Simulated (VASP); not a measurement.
# BeTe (P1) in VASP: a series of runs

Runs on BeTe. Level: PBE. Tasks: single point.

Program: VASP 6.6.1. These are calculated values, not measurements. Logs are shortened: lines on timing, memory, paths and dates and some standing lists are left out, and cuts for length are marked.

## (1) The cell of the first run

The typed cell holds 16 atoms: a = 7.938 Å, b = 7.938 Å, c = 7.938 Å, α = 60.00°, β = 60.00°, γ = 60.00°.

## (2) Single point, PBE

Contents of INCAR:

```
  ALGO = Normal
  EDIFF = 1E-6
  ENCUT = 520
  GGA = PE
  ISIF = 2
  ISMEAR = -1
  LASPH = T
  LCHARG = T
  LELF = T
  LREAL = Auto
  LVHAR = T
  LWAVE = F
  NBANDS = 46
  NELM = 100
  PREC = Accurate
  SIGMA = 0.1034
```

Contents of KPOINTS:

```
k-points
0
Gamma
  4 4 4
```

Contents of POSCAR:

```
BeTe
1.0
    5.6129030972      0.0000000000     -5.6129030972
    0.0000000000      5.6129030972     -5.6129030972
    5.6129030972      5.6129030972      0.0000000000
Be Te
8 8
Direct
    0.5505842855      0.5153169939      0.9925038899
    0.5439327230      0.4813216460      0.5457356906
    0.4990539422      0.9569369975      0.0838173298
    0.5064669105      0.0380309140      0.4699839828
    0.0533637871      0.4905101286      0.0035474368
    0.0402466337      0.5137108670      0.5248294055
    0.0172099578      0.9802912377      0.0076295922
    0.0080360871      0.0059875098      0.5190849289
    0.1306529412      0.1101012927      0.1419031480
    0.1052465816      0.1446022698      0.6384137639
    0.1713097053      0.6198601817      0.1215160933
    0.1613008611      0.6312068180      0.6420805301
    0.6410420111      0.1534966359      0.1114160255
    0.6089851749      0.1210943129      0.6539014084
    0.6897973327      0.5753089585      0.1485453281
    0.6642684395      0.6561214513      0.6037388169
```

Potentials or basis: VASP PAW PBE potentials, release 64 (Be, Te).

On the command line:

```bash
> cat potpaw_PBE.64/Be/POTCAR potpaw_PBE.64/Te/POTCAR > POTCAR
> mpirun -np 1 vasp_std > vasp.out
```

OUTCAR:

```text
EDIFF = 1E-6
   ENCUT = 520
   GGA = PE
   ISIF = 2
   ISMEAR = -1
   LASPH = T
   LREAL = Auto
   NELM = 100
   PREC = Accurate

 ion  position               nearest neighbor table
   1  0.551  0.515  0.993-  15 2.34  13 2.36  11 2.46  16 2.52
   2  0.544  0.481  0.546-  16 2.34  14 2.39  12 2.49  15 2.59
   3  0.499  0.957  0.084-   9 2.43  13 2.47  15 2.52  14 2.80
   4  0.506  0.038  0.470-  13 2.33  14 2.43  16 2.49  10 2.61
   5  0.053  0.491  0.004-  12 2.35  11 2.37  15 2.37   9 2.49
   6  0.040  0.514  0.525-  12 2.31  10 2.44  16 2.46  11 2.62
   7  0.017  0.980  0.008-  11 2.35  10 2.41   9 2.45  13 2.46
   8  0.008  0.006  0.519-  10 2.31  12 2.44   9 2.45  14 2.59
   9  0.131  0.110  0.142-   3 2.43   7 2.45   8 2.45   5 2.49  15 3.60
  10  0.105  0.145  0.638-   8 2.31   7 2.41   6 2.44   4 2.61
  11  0.171  0.620  0.122-   7 2.35   5 2.37   1 2.46   6 2.62
  12  0.161  0.631  0.642-   6 2.31   5 2.35   8 2.44   2 2.49
  13  0.641  0.153  0.111-   4 2.33   1 2.36   7 2.46   3 2.47
  14  0.609  0.121  0.654-   2 2.39   4 2.43   8 2.59   3 2.80
  15  0.690  0.575  0.149-   1 2.34   5 2.37   3 2.52   2 2.59   9 3.60
  16  0.664  0.656  0.604-   2 2.34   6 2.46   4 2.49   1 2.52

  LATTYP: Found a face centered cubic cell.
 ALAT       =    11.2258061944

  Lattice vectors:

 A1 = (   5.6129030972,   0.0000000000,  -5.6129030972)
 A2 = (   0.0000000000,   5.6129030972,  -5.6129030972)
 A3 = (   5.6129030972,   5.6129030972,   0.0000000000)

Analysis of symmetry for initial positions (statically):
=====================================================================
 Subroutine PRICEL returns:
 Original cell was already a primitive cell.

 Routine SETGRP: Setting up the symmetry group for a
 face centered cubic supercell.

 Subroutine GETGRP returns: Found  1 space group operations
 (whereof  1 operations were pure point group operations)
 out of a pool of 48 trial point group operations.

The static configuration has the point symmetry C_1 .

Analysis of symmetry for dynamics (positions and initial velocities):
=====================================================================
 Subroutine PRICEL returns:
 Original cell was already a primitive cell.

 Routine SETGRP: Setting up the symmetry group for a
 face centered cubic supercell.

 Subroutine GETGRP returns: Found  1 space group operations
 (whereof  1 operations were pure point group operations)
 out of a pool of 48 trial point group operations.

The dynamic configuration has the point symmetry C_1 .

 Subroutine INISYM returns: Found  1 space group operations
 (whereof  1 operations are pure point group operations),
 and found     1 'primitive' translations

----------------------------------------------------------------------------------------

                                     Primitive cell

  volume of cell :     353.6654

  direct lattice vectors                    reciprocal lattice vectors
     5.612903097  0.000000000 -5.612903097     0.089080462 -0.089080462 -0.089080462
     0.000000000  5.612903097 -5.612903097    -0.089080462  0.089080462 -0.089080462
     5.612903097  5.612903097  0.000000000     0.089080462  0.089080462  0.089080462

  length of vectors
     7.937843684  7.937843684  7.937843684     0.154291886  0.154291886  0.154291886

  position of ions in fractional coordinates (direct lattice)
     0.550584286  0.515316994  0.992503890
     0.543932723  0.481321646  0.545735691
     0.499053942  0.956936998  0.083817330
     0.506466911  0.038030914  0.469983983
     0.053363787  0.490510129  0.003547437
     0.040246634  0.513710867  0.524829406
[... 8 lines left out ...]
     0.689797333  0.575308959  0.148545328
     0.664268439  0.656121451  0.603738817

  ion indices of the primitive-cell ions
   primitive index   ion index
                 1           1
                 2           2
                 3           3
                 4           4
                 5           5
                 6           6
[... 8 lines left out ...]
                15          15
                16          16

----------------------------------------------------------------------------------------

 KPOINTS: k-points

Automatic generation of k-mesh.
 Grid dimensions read from file:
 generate k-points for:    4    4    4

 Generating k-lattice:

  Cartesian coordinates                     Fractional coordinates (reciprocal lattice)
     0.022270115 -0.022270115 -0.022270115     0.250000000  0.000000000  0.000000000
    -0.022270115  0.022270115 -0.022270115     0.000000000  0.250000000  0.000000000
     0.022270115  0.022270115  0.022270115     0.000000000  0.000000000  0.250000000

  Length of vectors
     0.038572971  0.038572971  0.038572971

  Shift w.r.t. Gamma in fractional coordinates (k-lattice)
     0.000000000  0.000000000  0.000000000

 Subroutine IBZKPT returns following result:
 ===========================================

 Found     36 irreducible k-points:

 Following reciprocal coordinates:
            Coordinates               Weight
  0.000000  0.000000  0.000000      1.000000
  0.250000  0.000000  0.000000      2.000000
  0.000000  0.250000  0.000000      2.000000
  0.000000  0.000000  0.250000      2.000000
  0.250000  0.250000  0.250000      2.000000
  0.500000  0.000000  0.000000      1.000000
[... 16 lines left out ...]
  0.250000  0.500000  0.500000      2.000000
  0.500000  0.000000  0.250000      2.000000
 [... further k-points ...]
   k-points           NKPTS =     36   k-points in BZ     NKDIM =     36   number of bands    NBANDS=     46
   number of dos      NEDOS =    301   number of ions     NIONS =     16
   total plane-waves  NPLWV = 216000
   dimension x,y,z NGX =    60 NGY =   60 NGZ =   60
   dimension x,y,z NGXF=   120 NGYF=  120 NGZF=  120
   ions per type =               8   8
   NGX,Y,Z   is equivalent  to a cutoff of  12.57, 12.57, 12.57 a.u.
   NGXF,Y,Z  is equivalent  to a cutoff of  25.13, 25.13, 25.13 a.u.
 SYSTEM =  unknown system
   PREC   = accura    normal or accurate (medium, high low for compatibility)
   ISTART =      0    job   : 0-new  1-cont  2-samecut
   ICHARG =      2    charge: 1-file 2-atom 10-const
   ISPIN  =      1    spin polarized calculation?
   LNONCOLLINEAR =      F non collinear calculations
   LSORBIT =      F    spin-orbit coupling
   LASPH  =      T    aspherical Exc in radial PAW
   ENCUT  =  520.0 eV  38.22 Ry    6.18 a.u.  14.76 14.76 14.76*2*pi/ulx,y,z
   NELM   =    100;   NELMIN=  2; NELMDL= -5     # of ELM steps
   EDIFF  = 0.1E-05   stopping-criterion for ELM
   LREAL  =      T    real-space projection
   EDIFFG = 0.1E-04   stopping-criterion for IOM
   NSW    =      0    number of steps for IOM
   IBRION =     -1    ionic relax: 0-MD 1-quasi-New 2-CG
   NFREE  =      0    steps in history (QN), initial steepest desc. (CG)
   ISIF   =      2    stress and relaxation
   ISYM   =      2    0-nonsym 1-usesym 2-fastsym
   POTIM  = 0.5000    time-step for ionic-motion
   TEBEG  =    0.0;   TEEND  =   0.0 temperature during run
   PSTRESS=    0.0 pullay stress
   NELECT =      64.0000    total number of electrons
   NUPDOWN=      -1.0000    fix difference up-down
   EMIN   =  10.00;   EMAX   =-10.00  energy-range for DOS
   EFERMI =   0.00;   METHOD = LEGACY
   ISMEAR =    -1;   SIGMA  =   0.10  broadening in eV -4-tet -1-fermi 0-gaus
   EFERMI_NEDOS =   21; number of points for ismear=-14 and -15
   IALGO  =     38    algorithm
   IMIX   =      4    mixing-type and parameters
     AMIX     =   0.40;   BMIX     =  1.00
     AMIX_MAG =   1.60;   BMIX_MAG =  1.00
  volume/ion in A,a.u.               =      22.10       149.17
  Fermi-wavevector in a.u.,A,eV,Ry     =   0.925985  1.749858 11.666291  0.857448
  Thomas-Fermi vector in A             =   2.051898
   LORBIT       =      0    0 simple, 1 ext, 2 COOP (PROOUT), +10 PAW based schemes
   GGA     = PE    functional components
   LHFCALC =     F    Hartree Fock is set to
   AEXX    =    0.0000 exact exchange contribution
   IVDW    =     0    specifies the selected vdW correction
   LEPSILON=     F    determine dielectric tensor
   LRPA    =     F    only Hartree local field effects (RPA)
 non-spin polarized calculation
  energy-cutoff  :      520.00
  volume of cell :      353.67
 maximum number of plane-waves:      9558
   NGX = 29   NGY = 29   NGZ = 29

 number of electron      64.0000000 magnetization

 Free energy of the ion-electron system (eV)
  ---------------------------------------------------
  ext. energy  EPLUGINS =         0.00000000
  ---------------------------------------------------
  free energy    TOTEN  =       -59.35544628 eV

  energy without entropy =      -59.35523383  energy(sigma->0) =      -59.35534005

 E-fermi :   6.1331     XC(G=0):  -9.1208

 val. band max:        5.4808536024   @ k =   0.0000   0.0000   0.0000
 cond. band min:       6.7279453367   @ k =   0.0000   0.0000   0.0000
 fundamental gap:      1.2470917342
 Fermi energy:         6.1331466481

 k-point     1 :       0.0000    0.0000    0.0000
  band No.  band energies     occupation
      1      -7.1867      2.00000
      2      -5.9974      2.00000
      3      -5.8032      2.00000
      4      -5.7387      2.00000
      5      -5.6418      2.00000
      6      -5.4181      2.00000
[... 36 lines left out ...]
     43       8.7795      0.00000
     44       8.8428      0.00000

 k-point     2 :       0.2500    0.0000    0.0000
  band No.  band energies     occupation
      1      -7.0410      2.00000
      2      -6.1385      2.00000
      3      -5.8203      2.00000
      4      -5.7553      2.00000
      5      -5.6385      2.00000
      6      -5.4762      2.00000
[... 36 lines left out ...]
     43       8.9356      0.00000
     44       9.2679      0.00000

 k-point     3 :       0.0000    0.2500    0.0000
  band No.  band energies     occupation
      1      -7.0407      2.00000
      2      -6.1348      2.00000
      3      -5.8221      2.00000
      4      -5.7544      2.00000
      5      -5.6693      2.00000
      6      -5.4728      2.00000
[... 976 lines left out ...]
     43       9.6698      0.00000
     44       9.8285      0.00000

 k-point    24 :       0.5000    0.0000    0.2500
  band No.  band energies     occupation
      1      -6.6850      2.00000
      2      -6.3586      2.00000
      3      -6.0452      2.00000
      4      -5.8246      2.00000
      5      -5.6952      2.00000
      6      -5.4930      2.00000
[... 36 lines left out ...]
     43       9.7547      0.00000
     44       9.9592      0.00000

 [... further k-points ...]

 [bands above 44 left out]

------------------------ aborting loop because EDIFF is reached ----------------------------------------

  FORCE on cell =-STRESS in cart. coord.  units (eV):
  Direction    XX          YY          ZZ          XY          YZ          ZX
  --------------------------------------------------------------------------------------
  -------------------------------------------------------------------------------------
  Total        4.0252720      5.3084694      4.5743069      1.4984030     -2.1608370     -0.6019554
  in kB       18.2353116     24.0484600     20.7225527      6.7880743     -9.7890366     -2.7269820
  external PRESSURE =      21.0021081 kB  Pullay stress =       0.0000000 kB

 VOLUME and BASIS-vectors are now :
 -----------------------------------------------------------------------------
  energy-cutoff  :      520.00
  volume of cell :      353.67
      direct lattice vectors                 reciprocal lattice vectors
     5.612903097  0.000000000 -5.612903097     0.089080462 -0.089080462 -0.089080462
     0.000000000  5.612903097 -5.612903097    -0.089080462  0.089080462 -0.089080462
     5.612903097  5.612903097  0.000000000     0.089080462  0.089080462  0.089080462

 POSITION                                       TOTAL-FORCE (eV/Angst)
 -----------------------------------------------------------------------------------
      8.66120      8.46325     -5.98280        -0.919170     -0.115746     -0.014257
      6.11620      5.76477     -5.75465        -0.796293     -0.653890      0.213816
      3.27160      5.84165     -8.17234        -0.624914     -0.819874     -0.584633
      5.48072      2.85144     -3.05621         0.520405      0.722572      0.705754
      0.31944      2.77310     -3.05271         0.266520     -0.141214      0.498525
      3.17172      5.82923     -3.10931        -1.046271     -0.846087      0.442148
[... 8 lines left out ...]
      4.70554      4.06292     -7.10092        -0.525278      1.713442     -0.273522
      7.11720      7.07147     -7.41122         0.516566      0.613149      0.035303
 -----------------------------------------------------------------------------------
    total drift:                               -0.003366     -0.000041      0.001609

  FREE ENERGIE OF THE ION-ELECTRON SYSTEM (eV)
  ---------------------------------------------------
  free  energy   TOTEN  =       -59.3554462773 eV

  energy  without entropy=      -59.3552338326  energy(sigma->0) =      -59.35534005
```

Run time: 9.6 min. Hardware: 1 thread of AMD EPYC 9R45 (Zen 5), shared host; peak memory 0.66 GiB.

Results:

- Free energy: -59.3554 eV
- Pressure: 2.1 GPa
- Largest force: 1.813 eV/Å
- Band gap on the k mesh: 1.25 eV

Forces on the atoms (eV/Å):
```
Be  -0.919 -0.116 -0.014
Be  -0.796 -0.654  0.214
Be  -0.625 -0.820 -0.585
Be   0.520  0.723  0.706
Be   0.267 -0.141  0.499
Be  -1.046 -0.846  0.442
Be  -0.186  0.433 -0.339
Be  -0.943 -0.098  0.731
Te   0.658  0.090 -0.359
Te   0.904 -0.296 -1.187
Te   0.770  0.478  0.181
Te   0.078 -0.095 -0.605
Te   0.251 -0.899  0.779
Te   1.077 -0.085 -0.224
Te  -0.525  1.713 -0.274
Te   0.517  0.613  0.035
```

Stress tensor (GPa, compression positive):
```
 1.82  0.68 -0.27
 0.68  2.40 -0.98
-0.27 -0.98  2.07
```

Levels at points of the mesh, in eV from the valence-band top:
```
           k point  band 30  band 31  band 32  band 33  band 34  band 35
(0.00, 0.00, 0.00)    -0.51    -0.27     0.00     1.25     1.61     1.86
(0.50, 0.00, 0.00)    -0.98    -0.92    -0.58     2.10     2.30     2.44
(0.00, 0.50, 0.00)    -0.88    -0.74    -0.43     2.24     2.27     2.41
(0.00, 0.00, 0.50)    -1.10    -0.87    -0.58     2.12     2.36     2.50
(0.50, 0.50, 0.50)    -0.82    -0.76    -0.54     2.23     2.53     2.59
(0.50, 0.50, 0.00)    -1.31    -1.26    -1.08     2.17     2.24     3.13
(0.00, 0.50, 0.50)    -1.42    -1.24    -0.92     2.26     2.39     3.17
(0.50, 0.00, 0.50)    -1.43    -1.33    -0.98     2.18     2.27     3.05
```

Caveat: the atoms stand as in a frame of molecular dynamics; spin-orbit coupling is left out, which moves the levels of the heavy elements; forces of over 1 eV/Å act on the atoms, so gaps and moduli don't describe the material at rest.

## (3) Single point, PBE

Contents of INCAR:

```
SYSTEM = BeTe
PREC = Accurate
ENCUT = 520
EDIFF = 1E-7
ISMEAR = -1
SIGMA = 0.1034
LREAL = Auto
LASPH = .TRUE.
NELM = 100
ALGO = Normal
ISIF = 2
LWAVE = .FALSE.
LCHARG = .FALSE.
GGA = PE
NBANDS = 46
```

Contents of KPOINTS:

```
Automatic mesh
0
Gamma
  2 2 2
  0.5 0.5 0.5
```

Contents of POSCAR:

```
BeTe
1.0
    5.6129030972      0.0000000000     -5.6129030972
    0.0000000000      5.6129030972     -5.6129030972
    5.6129030972      5.6129030972      0.0000000000
Be Te
8 8
Direct
    0.5348854146      0.4995097816     -0.0224251155
    0.5341727709      0.5261865293      0.4931553159
    0.5126387273     -0.0029459800      0.0015761006
    0.4568537806      0.0260419604      0.5059064714
    0.0305981587      0.4988351752     -0.0302127967
    0.0130335405      0.5090613450      0.4736393902
   -0.0264033598      0.0070128594      0.0116288307
   -0.0134473193     -0.0035241121      0.5132517790
    0.1215493993      0.1126866060      0.1264853477
    0.1095772525      0.1615991732      0.6254783735
    0.1719341103      0.6143946261      0.0965510166
    0.1375880692      0.6296302357      0.6202304654
    0.6128436462      0.1018850656      0.1337455835
    0.6058670426      0.1160007555      0.6462051700
    0.6516557362      0.6102233444      0.1344725692
    0.6314749139      0.6629645008      0.6190831090
```

Potentials or basis: VASP PAW PBE potentials, release 64 (Be, Te).

On the command line:

```bash
> cat potpaw_PBE.64/Be/POTCAR potpaw_PBE.64/Te/POTCAR > POTCAR
> mpirun -np 1 vasp_std > vasp.out
```

It took 4.7 min on 1 thread of AMD EPYC 9R45 (Zen 5), shared host; peak memory 0.52 GiB.

Results (log left out):

- Free energy: -59.2992 eV
- Pressure: 2.7 GPa
- Largest force: 2.460 eV/Å
- Band gap on the k mesh: 2.04 eV (least direct gap 2.06 eV)

Forces on the atoms (eV/Å):
```
Be   0.793  0.256  0.457
Be  -0.131 -0.238  1.533
Be  -0.850 -0.838  1.859
Be   0.828 -0.427 -0.891
Be   0.939  0.704  0.861
Be  -0.394  0.790 -0.988
Be   0.594 -0.833 -0.437
Be  -0.275  0.223 -0.464
Te   0.354  0.541 -0.322
Te  -0.283 -0.420  2.161
Te  -0.885  0.927  0.641
Te  -0.448 -0.920 -0.779
Te   0.551  1.679 -1.712
Te  -0.518 -0.077 -1.624
Te  -0.610 -0.474 -0.366
Te   0.336 -0.894  0.070
```

Stress tensor (GPa, compression positive):
```
2.96 0.71 0.16
0.71 2.81 0.34
0.16 0.34 2.38
```

Levels at points of the mesh, in eV from the valence-band top:
| k point | band 30 | band 31 | band 32 | band 33 | band 34 | band 35 |
| --- | --- | --- | --- | --- | --- | --- |
| (0.25, 0.25, 0.25) | -0.90 | -0.35 | -0.01 | 2.11 | 2.18 | 2.30 |

Caveat: the atoms stand as in a frame of molecular dynamics; spin-orbit coupling is left out, which moves the levels of the heavy elements; a shifted mesh leaves out Γ, where band edges can lie; forces of over 1 eV/Å act on the atoms, so gaps and moduli don't describe the material at rest. A k mesh can miss the band edges.
